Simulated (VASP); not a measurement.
## TiB: pressure against volume scale, fitted and tested on a withheld row

System: TiB, 4 Ti and 4 B in the cell, space group Pnma. From the study “TiB: structure and properties in VASP”.

Method: SCAN; plane waves and PAW (Ti_sv, B) (VASP 6.6.1). Settings shared by all rows: PAW datasets (Ti_sv, B), PAW release PBE 64, 4×7×5 k-mesh, ENCUT 420 eV, ISMEAR 0, SIGMA 0.05 eV. The k-sampling is coarse for a metal, so the Fermi level, pressures and the shape of the cell carry errors. No search among competing phases was made, and a listed structure need not be the one stable at ambient conditions. All values are for a static lattice at zero temperature.

Results; the value marked ? is withheld:

```csv
volume scale,pressure (GPa)
0.94,14.91
0.96,9.34
0.98,4.55
1,-0.01
1.02,?
1.04,-7.75
1.06,-11.15
```

Q: Choose a law, fit it, and give the withheld pressure (volume scale = 1.02).

**Law.** The bulk modulus is B = −dP/d ln V, and it changes with volume, so the pressure is fitted as a parabola in u = ln(V/1). In symbols, P = c0 + c1 u + c2 u², with pressure in GPa.

**Fit.** Least squares on 6 rows gives c0 = -0.004756, c1 = -214.724 and c2 = 411.777.

```csv
volume scale,u,computed,fit,computed − fit
0.94,-0.061875,14.91,14.858,0.052
0.96,-0.040822,9.34,9.447,-0.107
0.98,-0.020203,4.55,4.501,0.049
1,0,-0.01,-0.005,-0.005
1.04,0.039221,-7.75,-7.793,0.043
1.06,0.058269,-11.15,-11.118,-0.032
```

At V = 1, where u = 0, the slope gives B = −dP/d ln V = 215 GPa. The fit crosses zero pressure at u = -2.2e-5, V = 1.

Shape and fractional positions are held, so this modulus can lie above that of a cell free to relax.

**Prediction.** At volume scale = 1.02, u = 0.019803, so the law predicts -4.095 GPa. The computed value is -4.14 GPa, 0.045 below the prediction (1.1 % of it). The row lies between fitted rows, so this is an interpolation. The miss is smaller than the rms residual of the fit, 0.057.

Wall times in the study that this comes from, which may hold more runs than are used here (VASP, SCF, SCAN, TiB, 8 atoms, k-mesh 4×7×5, cutoff 420 eV): 7 runs, 52 to 84 s each, on 4 MPI ranks of Intel Xeon 6975P-C (Granite Rapids), shared host.

[Lines on the potential files, build, host, timing and source positions are cut from VASP's logs without a mark.]

[Logs are printed without paths, hosts, clocks, repeated set-up lines and the standing remarks that a program may print on its own settings, such as how far it seeks lower states.]

[Hosts, paths, dates, database ids (printed as entryN), source tags and the programs' standing remarks are cut or masked in the printed files.]

[A measured line is paired with the nearest computed mode of its activity, which favours agreement.]

[In band tables of VASP the shares of atoms and orbitals are scaled to a sum of 1 inside the atoms' spheres.]
